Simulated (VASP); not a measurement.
# Cl (R-3m) in VASP: single point with PBEsol+D3(BJ)

Aim: the single point of Cl with PBEsol+D3(BJ).

All numbers are computed with VASP 6.6.1; they aren't measurements. Logs are shortened: lines on timing, memory, paths and dates and some standing lists are left out, and cuts for length are marked.

## Step 1: The cell of the first run

The structure is trigonal, space group R-3m (No. 166). Conventional cell: a = 6.092 Å, b = 6.092 Å, c = 8.173 Å, α = 90.00°, β = 90.00°, γ = 120.00°. Within 5.8 Å of Cl (site symmetry -3m) lie 6 Cl at 4.45 Å.

## Step 2: Single point, PBEsol+D3(BJ)

INCAR

```
PREC = Accurate
ENCUT = 500
EDIFF = 1E-6
ISMEAR = 1
SIGMA = 0.1
LREAL = False
LASPH = True
NELM = 120
ALGO = Normal
ISIF = 2
LWAVE = False
LCHARG = False
GGA = PS
IVDW = 12
NBANDS = 10
GGA_COMPAT = False
```

KPOINTS

```
Automatic mesh
0
Gamma
  5 5 5
```

POSCAR

```
Cl
1.0
    3.0460000000      1.7586089200      2.7243333300
   -3.0460000000      1.7586089200      2.7243333300
    0.0000000000     -3.5172178400      2.7243333300
Cl
1
Direct
    0.4668000000      0.4668000000      0.4668000000
```

Potentials or basis: VASP PAW PBE potentials, release 64 (Cl).

The run is started by

```console
> cat potpaw_PBE.64/Cl/POTCAR > POTCAR
> mpirun -np 1 vasp_std > vasp.out
```

OUTCAR:

```text
PREC = Accurate
   ENCUT = 500
   EDIFF = 1E-6
   ISMEAR = 1
   LREAL = False
   LASPH = True
   NELM = 120
   ISIF = 2
   GGA = PS
   IVDW = 12
 IVDW          = 12

 ion  position               nearest neighbor table
   1  0.467  0.467  0.467-

  LATTYP: Found a trigonal (rhomboedric) cell.
 ALAT       =     4.4489114878
 COS(alpha) =     0.0624762837

  Lattice vectors:

 A1 = (   3.0460000000,   1.7586089200,   2.7243333300)
 A2 = (  -3.0460000000,   1.7586089200,   2.7243333300)
 A3 = (   0.0000000000,  -3.5172178400,   2.7243333300)

Analysis of symmetry for initial positions (statically):
=====================================================================
 Subroutine PRICEL returns:
 Original cell was already a primitive cell.

 Routine SETGRP: Setting up the symmetry group for a
 trigonal (rhombohedral) supercell.

 Subroutine GETGRP returns: Found 12 space group operations
 (whereof  6 operations were pure point group operations)
 out of a pool of 12 trial point group operations.

The static configuration has the point symmetry C_3v.
 The point group associated with its full space group is D_3d.

Analysis of symmetry for dynamics (positions and initial velocities):
=====================================================================
 Subroutine PRICEL returns:
 Original cell was already a primitive cell.

 Routine SETGRP: Setting up the symmetry group for a
 trigonal (rhombohedral) supercell.

 Subroutine GETGRP returns: Found 12 space group operations
 (whereof  6 operations were pure point group operations)
 out of a pool of 12 trial point group operations.

The dynamic configuration has the point symmetry C_3v.
 The point group associated with its full space group is D_3d.

 Subroutine INISYM returns: Found 12 space group operations
 (whereof  6 operations are pure point group operations),
 and found     1 'primitive' translations

----------------------------------------------------------------------------------------

                                     Primitive cell

  volume of cell :      87.5610

  direct lattice vectors                    reciprocal lattice vectors
     3.046000000  1.758608920  2.724333330     0.164149705  0.094771876  0.122354093
    -3.046000000  1.758608920  2.724333330    -0.164149705  0.094771876  0.122354093
     0.000000000 -3.517217840  2.724333330     0.000000000 -0.189543752  0.122354093

  length of vectors
     4.448911488  4.448911488  4.448911488     0.225604428  0.225604428  0.225604428

[... 71 lines left out ...]
   NELM   =    120;   NELMIN=  2; NELMDL= -5     # of ELM steps
   EDIFF  = 0.1E-05   stopping-criterion for ELM
   LREAL  =      F    real-space projection
[... 7 lines left out ...]
   TEBEG  =    0.0;   TEEND  =   0.0 temperature during run
   PSTRESS=    0.0 pullay stress
   NELECT =       7.0000    total number of electrons
   NUPDOWN=      -1.0000    fix difference up-down
   EMIN   =  10.00;   EMAX   =-10.00  energy-range for DOS
   EFERMI =   0.00;   METHOD = LEGACY
   ISMEAR =     1;   SIGMA  =   0.10  broadening in eV -4-tet -1-fermi 0-gaus
   EFERMI_NEDOS =   21; number of points for ismear=-14 and -15
   IALGO  =     38    algorithm
   IMIX   =      4    mixing-type and parameters
     AMIX     =   0.40;   BMIX     =  1.00
     AMIX_MAG =   1.60;   BMIX_MAG =  1.00
  volume/ion in A,a.u.               =      87.56       590.89
  Fermi-wavevector in a.u.,A,eV,Ry     =   0.705241  1.332711  6.767052  0.497364
  Thomas-Fermi vector in A             =   1.790699
   LORBIT       =      0    0 simple, 1 ext, 2 COOP (PROOUT), +10 PAW based schemes
   GGA     = PS    functional components
   LHFCALC =     F    Hartree Fock is set to
   AEXX    =    0.0000 exact exchange contribution
   IVDW    =    12    specifies the selected vdW correction
   LEPSILON=     F    determine dielectric tensor
   LRPA    =     F    only Hartree local field effects (RPA)
 non-spin polarized calculation
 Methfessel and Paxton  Order N= 1 SIGMA  =   0.10
  energy-cutoff  :      500.00
  volume of cell :       87.56
 maximum number of plane-waves:      2233
   NGX = 17   NGY = 17   NGZ = 17

 number of electron       7.0000002 magnetization

 Free energy of the ion-electron system (eV)
  ---------------------------------------------------
  ext. energy  EPLUGINS =         0.00000000
  ---------------------------------------------------
  free energy    TOTEN  =        -0.21060433 eV

  energy without entropy =       -0.20540802  energy(sigma->0) =       -0.20887223

 E-fermi :  -6.3668     XC(G=0):  -4.1375

 val. band max:       -6.4130564223   @ k =   0.4000   0.4000   0.2000
 cond. band min:      -6.3656351039   @ k =   0.0000   0.0000   0.0000
 fundamental gap:      0.0474213184
 Fermi energy:        -6.3668027749

 k-point     1 :       0.0000    0.0000    0.0000
  band No.  band energies     occupation
      1     -18.6074      2.00000
      2      -6.3656      0.98024
      3      -6.3656      0.98024
      4      -6.3502      0.72273
      5       0.6621      0.00000
      6       5.0400      0.00000
      7       5.0400      0.00000
      8       8.4679      0.00000
      9       8.7171      0.00000
     10       8.7171      0.00000
[... 222 lines left out ...]
 k-point    19 :      -0.4000    0.4000    0.4000
  band No.  band energies     occupation
      1     -18.5459      2.00000
      2      -6.6204      2.00197
      3      -6.5817      2.00959
      4      -6.5731      2.01296
      5       3.8621      0.00000
      6       4.2838      0.00000
      7       4.6740      0.00000
      8       6.2295      0.00000
      9       6.9220      0.00000
     10       7.3792      0.00000

------------------------ aborting loop because EDIFF is reached ----------------------------------------

 Edisp (eV)   -0.03474

 E8    (eV) :    -0.0187

  FORCE on cell =-STRESS in cart. coord.  units (eV):
  Direction    XX          YY          ZZ          XY          YZ          ZX
  --------------------------------------------------------------------------------------
  -------------------------------------------------------------------------------------
  Total      -0.45378    -0.45378    -0.54126    -0.00000     0.00000     0.00000
  in kB      -8.30313    -8.30313    -9.90392    -0.00000     0.00000     0.00000
  external pressure =       -8.84 kB  Pullay stress =        0.00 kB

 VOLUME and BASIS-vectors are now :
 -----------------------------------------------------------------------------
  energy-cutoff  :      500.00
  volume of cell :       87.56
      direct lattice vectors                 reciprocal lattice vectors
     3.046000000  1.758608920  2.724333330     0.164149705  0.094771876  0.122354093
    -3.046000000  1.758608920  2.724333330    -0.164149705  0.094771876  0.122354093
     0.000000000 -3.517217840  2.724333330     0.000000000 -0.189543752  0.122354093

 POSITION                                       TOTAL-FORCE (eV/Angst)
 -----------------------------------------------------------------------------------
      0.00000      0.00000      3.81516         0.000000      0.000000     -0.000000
 -----------------------------------------------------------------------------------
    total drift:                               -0.000000      0.000000     -0.000028

  FREE ENERGIE OF THE ION-ELECTRON SYSTEM (eV)
  ---------------------------------------------------
  free  energy   TOTEN  =        -0.2453429179 eV

  energy  without entropy=       -0.2401466026  energy(sigma->0) =       -0.24361081
```

OSZICAR:

```text
N       E                     dE             d eps       ncg     rms          rms(c)
DAV:   1     0.440131536626E+02    0.44013E+02   -0.24060E+03   380   0.456E+02
DAV:   2     0.299764008447E+01   -0.41016E+02   -0.40335E+02   502   0.922E+01
DAV:   3    -0.169084606318E+00   -0.31667E+01   -0.30928E+01   434   0.352E+01
DAV:   4    -0.212388777493E+00   -0.43304E-01   -0.43192E-01   498   0.494E+00
DAV:   5    -0.212882046178E+00   -0.49327E-03   -0.49323E-03   544   0.482E-01    0.452E-01
DAV:   6    -0.211041947680E+00    0.18401E-02   -0.85526E-03   540   0.284E-01    0.337E-01
DAV:   7    -0.210688857943E+00    0.35309E-03   -0.22471E-03   494   0.120E-01    0.234E-01
DAV:   8    -0.210610242696E+00    0.78615E-04   -0.84380E-04   438   0.112E-01    0.846E-02
DAV:   9    -0.210606542675E+00    0.37000E-05   -0.30418E-05   436   0.317E-02    0.414E-03
DAV:  10    -0.210605160092E+00    0.13826E-05   -0.11315E-06   438   0.725E-03    0.488E-03
DAV:  11    -0.210604332691E+00    0.82740E-06   -0.45745E-07   432   0.411E-03
   1 F= -.24534292E+00 E0= -.24361081E+00  d E =-.519632E-02
```

stdout:

```text
POSCAR found type information on POSCAR Cl
 POSCAR found :  1 types and       1 ions
 scaLAPACK will be used
 -----------------------------------------------------------------------------
|                                                                             |
|                                                                             |
|     You enforced a specific xc type in the INCAR file but a different       |
|     I HOPE YOU KNOW WHAT YOU ARE DOING!                                     |
|                                                                             |
 -----------------------------------------------------------------------------

 LDA part: xc-table for (Slater+PW92), standard interpolation
 POSCAR, INCAR and KPOINTS ok, starting setup
 FFT: planning ... GRIDC
 FFT: planning ... GRID_SOFT
 FFT: planning ... GRID
 WAVECAR not read
 entering main loop
```

It took 4.8 s on 1 thread of Intel Xeon 8481C, shared host; peak memory 0.17 GiB.

Results:

| Item | Value |
| --- | --- |
| Free energy | -0.2453 eV |
| Pressure | -0.9 GPa |
| Band gap on the k mesh | zero (an odd number of electrons rules out a gap without spin polarisation) |
| Dispersion energy per atom | -0.035 eV |

Stress tensor (GPa, compression positive):
```
-0.83  0.00  0.00
 0.00 -0.83  0.00
 0.00  0.00 -0.99
```

Caveat: three body term missing; the nearest neighbours stand farther apart than a usual bond; the PAW data sets were made with another functional, which shifts forces and pressure a little; an odd number of electrons without spin polarisation forces a metal; a magnetic or distorted state may lie lower.

The gap in the log of VASP goes by the Fermi energy; the results here count the filled bands.